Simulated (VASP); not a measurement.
# BaAlSi (P-6m2) in VASP: further runs

The runs below take BaAlSi through single point, with PBEsol.

All numbers are computed with VASP 6.6.1; they aren't measurements. Logs are shortened: lines on timing, memory, paths and dates and some standing lists are left out, and cuts for length are marked.

## 1. The cell of the first run

Symmetry: P-6m2, No. 187, hexagonal system. Conventional cell: a = 4.308 Å, b = 4.308 Å, c = 5.226 Å, α = 90.00°, β = 90.00°, γ = 120.00°. Within 4.7 Å of Ba (site symmetry -6m2) lie 6 Al at 3.61 Å and 6 Si at 3.61 Å and 6 Ba at 4.31 Å. Within 3.3 Å of Al (site symmetry -6m2) lie 3 Si at 2.49 Å. Si (site symmetry -6m2) has 3 Al at 2.49 Å within 3.3 Å.

## 2. Single point, PBEsol

Input file INCAR:

```
PREC = Accurate
ENCUT = 520
EDIFF = 1E-7
ISMEAR = 0
SIGMA = 0.1
LREAL = False
LASPH = True
NELM = 60
ALGO = Normal
ISIF = 2
LWAVE = False
LCHARG = False
GGA = PS
NBANDS = 16
```

Input file KPOINTS:

```
regular mesh
0
Gamma
  9 9 7
```

Input file POSCAR:

```
BaAlSi
1.0
    4.3076100000      0.0000000000      0.0000000000
   -2.1538100000      3.7305000000      0.0000000000
    0.0000000000      0.0000000000      5.2258500000
Ba Al Si
1 1 1
Direct
    0.0000000000      0.0000000000      0.0000000000
    0.6666666667      0.3333333333      0.5000000000
    0.3333333333      0.6666666667      0.5000000000
```

Potentials or basis: VASP PAW PBE potentials, release 64 (Ba_sv, Al, Si).

Run with:

```console
cat potpaw_PBE.64/Ba_sv/POTCAR potpaw_PBE.64/Al/POTCAR potpaw_PBE.64/Si/POTCAR > POTCAR
mpirun -np 1 vasp_std > vasp.out
```

OUTCAR:

```text
PREC = Accurate
   ENCUT = 520
   EDIFF = 1E-7
   ISMEAR = 0
   LREAL = False
   LASPH = True
   NELM = 60
   ISIF = 2
   GGA = PS

 ion  position               nearest neighbor table
   1  0.000  0.000  0.000-   2 3.61   2 3.61   3 3.61   3 3.61   2 3.61   2 3.61   3 3.61   3 3.61
                             2 3.61   3 3.61   2 3.61   3 3.61
   2  0.667  0.333  0.500-   3 2.49   3 2.49   3 2.49   1 3.61   1 3.61   1 3.61   1 3.61   1 3.61
                             1 3.61
   3  0.333  0.667  0.500-   2 2.49   2 2.49   2 2.49   1 3.61   1 3.61   1 3.61   1 3.61   1 3.61
                             1 3.61

  LATTYP: Found a hexagonal cell.
 ALAT       =     4.3076100000
 C/A-ratio  =     1.2131669302

  Lattice vectors:

 A1 = (   4.3076100000,   0.0000000000,   0.0000000000)
 A2 = (  -2.1538100000,   3.7305000000,   0.0000000000)
 A3 = (   0.0000000000,   0.0000000000,   5.2258500000)

Analysis of symmetry for initial positions (statically):
=====================================================================
 Subroutine PRICEL returns:
 Original cell was already a primitive cell.

 Routine SETGRP: Setting up the symmetry group for a
 hexagonal supercell.

 Subroutine GETGRP returns: Found 12 space group operations
 (whereof 12 operations were pure point group operations)
 out of a pool of 24 trial point group operations.

The static configuration has the point symmetry D_3h.

Analysis of symmetry for dynamics (positions and initial velocities):
=====================================================================
 Subroutine PRICEL returns:
 Original cell was already a primitive cell.

 Routine SETGRP: Setting up the symmetry group for a
 hexagonal supercell.

 Subroutine GETGRP returns: Found 12 space group operations
 (whereof 12 operations were pure point group operations)
 out of a pool of 24 trial point group operations.

The dynamic configuration has the point symmetry D_3h.

 Subroutine INISYM returns: Found 12 space group operations
 (whereof 12 operations are pure point group operations),
 and found     1 'primitive' translations

----------------------------------------------------------------------------------------

                                     Primitive cell

  volume of cell :      83.9770

  direct lattice vectors                    reciprocal lattice vectors
     4.307610000  0.000000000  0.000000000     0.232147293  0.134030602  0.000000000
    -2.153810000  3.730500000  0.000000000     0.000000000  0.268060582  0.000000000
     0.000000000  0.000000000  5.225850000     0.000000000  0.000000000  0.191356430

  length of vectors
     4.307610000  4.307612769  5.225850000     0.268060754  0.268060582  0.191356430

[... 87 lines left out ...]
   NFREE  =      0    steps in history (QN), initial steepest desc. (CG)
   ISIF   =      2    stress and relaxation
   ISYM   =      2    0-nonsym 1-usesym 2-fastsym
   POTIM  = 0.5000    time-step for ionic-motion
   TEBEG  =    0.0;   TEEND  =   0.0 temperature during run
   PSTRESS=    0.0 pullay stress
   NELECT =      17.0000    total number of electrons
   NUPDOWN=      -1.0000    fix difference up-down
   EMIN   =  10.00;   EMAX   =-10.00  energy-range for DOS
   EFERMI =   0.00;   METHOD = LEGACY
   ISMEAR =     0;   SIGMA  =   0.10  broadening in eV -4-tet -1-fermi 0-gaus
   EFERMI_NEDOS =   21; number of points for ismear=-14 and -15
   IALGO  =     38    algorithm
   IMIX   =      4    mixing-type and parameters
     AMIX     =   0.40;   BMIX     =  1.00
     AMIX_MAG =   1.60;   BMIX_MAG =  1.00
  volume/ion in A,a.u.               =      27.99       188.90
  Fermi-wavevector in a.u.,A,eV,Ry     =   0.961253  1.816505 12.571882  0.924007
  Thomas-Fermi vector in A             =   2.090609
   LORBIT       =      0    0 simple, 1 ext, 2 COOP (PROOUT), +10 PAW based schemes
   GGA     = PS    functional components
   LHFCALC =     F    Hartree Fock is set to
   AEXX    =    0.0000 exact exchange contribution
   IVDW    =     0    specifies the selected vdW correction
   LEPSILON=     F    determine dielectric tensor
   LRPA    =     F    only Hartree local field effects (RPA)
 non-spin polarized calculation
 Gauss-broadening in eV      SIGMA  =   0.10
  energy-cutoff  :      520.00
  volume of cell :       83.98
 maximum number of plane-waves:      2286
   NGX = 17   NGY = 17   NGZ = 19

 number of electron      17.0000001 magnetization

 Free energy of the ion-electron system (eV)
  ---------------------------------------------------
  ext. energy  EPLUGINS =         0.00000000
  ---------------------------------------------------
  free energy    TOTEN  =       -13.17059611 eV

  energy without entropy =      -13.16392100  energy(sigma->0) =      -13.16725855

 E-fermi :   4.0827     XC(G=0):  -9.1470

 val. band max:        4.0189965238   @ k =   0.3333   0.0000   0.4286
 cond. band min:       4.1058724293   @ k =   0.2222   0.2222   0.2857
 fundamental gap:      0.0868759055
 Fermi energy:         4.0827255143

 k-point     1 :       0.0000    0.0000    0.0000
  band No.  band energies     occupation
      1     -23.6982      2.00000
      2      -9.0298      2.00000
      3      -8.6854      2.00000
      4      -8.6854      2.00000
      5      -5.1189      2.00000
      6       2.6638      2.00000
[... 433 lines left out ...]
      3      -9.1003      2.00000
      4      -8.9087      2.00000
      5      -3.1183      2.00000
      6      -1.2187      2.00000
[... 8 lines left out ...]
     15       9.6638      0.00000
     16      10.8414      0.00000

 [... further k-points ...]

------------------------ aborting loop because EDIFF is reached ----------------------------------------

  FORCE on cell =-STRESS in cart. coord.  units (eV):
  Direction    XX          YY          ZZ          XY          YZ          ZX
  --------------------------------------------------------------------------------------
  -------------------------------------------------------------------------------------
  Total       -0.5927827     -0.5927828     -1.1234452      0.0000008      0.0000000      0.0000000
  in kB      -11.3095599    -11.3095618    -21.4339447      0.0000152      0.0000000      0.0000000
  external PRESSURE =     -14.6843555 kB  Pullay stress =       0.0000000 kB

 VOLUME and BASIS-vectors are now :
 -----------------------------------------------------------------------------
  energy-cutoff  :      520.00
  volume of cell :       83.98
      direct lattice vectors                 reciprocal lattice vectors
     4.307610000  0.000000000  0.000000000     0.232147293  0.134030602  0.000000000
    -2.153810000  3.730500000  0.000000000     0.000000000  0.268060582  0.000000000
     0.000000000  0.000000000  5.225850000     0.000000000  0.000000000  0.191356430

 POSITION                                       TOTAL-FORCE (eV/Angst)
 -----------------------------------------------------------------------------------
      0.00000      0.00000      0.00000         0.000000     -0.000000      0.000000
      2.15380      1.24350      2.61293        -0.000000      0.000000      0.000000
     -0.00000      2.48700      2.61293         0.000000     -0.000000      0.000000
 -----------------------------------------------------------------------------------
    total drift:                                0.000003      0.000000      0.000000

  FREE ENERGIE OF THE ION-ELECTRON SYSTEM (eV)
  ---------------------------------------------------
  free  energy   TOTEN  =       -13.1705961114 eV

  energy  without entropy=      -13.1639209951  energy(sigma->0) =      -13.16725855
```

stdout:

```text
POSCAR found type information on POSCAR BaAlSi
 POSCAR found :  3 types and       3 ions
 scaLAPACK will be used
 -----------------------------------------------------------------------------
|                                                                             |
|                                                                             |
|     You enforced a specific xc type in the INCAR file but a different       |
|     I HOPE YOU KNOW WHAT YOU ARE DOING!                                     |
|                                                                             |
 -----------------------------------------------------------------------------

 LDA part: xc-table for (Slater+PW92), standard interpolation
 POSCAR, INCAR and KPOINTS ok, starting setup
 FFT: planning ... GRIDC
 FFT: planning ... GRID_SOFT
 FFT: planning ... GRID
 WAVECAR not read
 entering main loop
```

It took 22 s on 1 thread of Intel Xeon Platinum 8559C (Emerald Rapids), shared host; peak memory 0.23 GiB.

Results:

```
Free energy            : -13.1706 eV
Pressure               : -1.5 GPa
Band gap on the k mesh : zero (an odd number of electrons rules out a gap without spin polarisation)
```

Levels at points of the mesh, in eV from the Fermi level:
```tsv
k point	band 5	band 6	band 7	band 8	band 9	band 10	band 11	band 12
(0.00, 0.00, 0.00)	-9.20	-1.42	-1.07	-1.07	-0.45	0.84	2.68	2.68
```

Caveat: the PAW data sets were made with another functional, which shifts forces and pressure a little; spin-orbit coupling is left out, which moves the levels of the heavy elements.

[end of part 1 of 2]
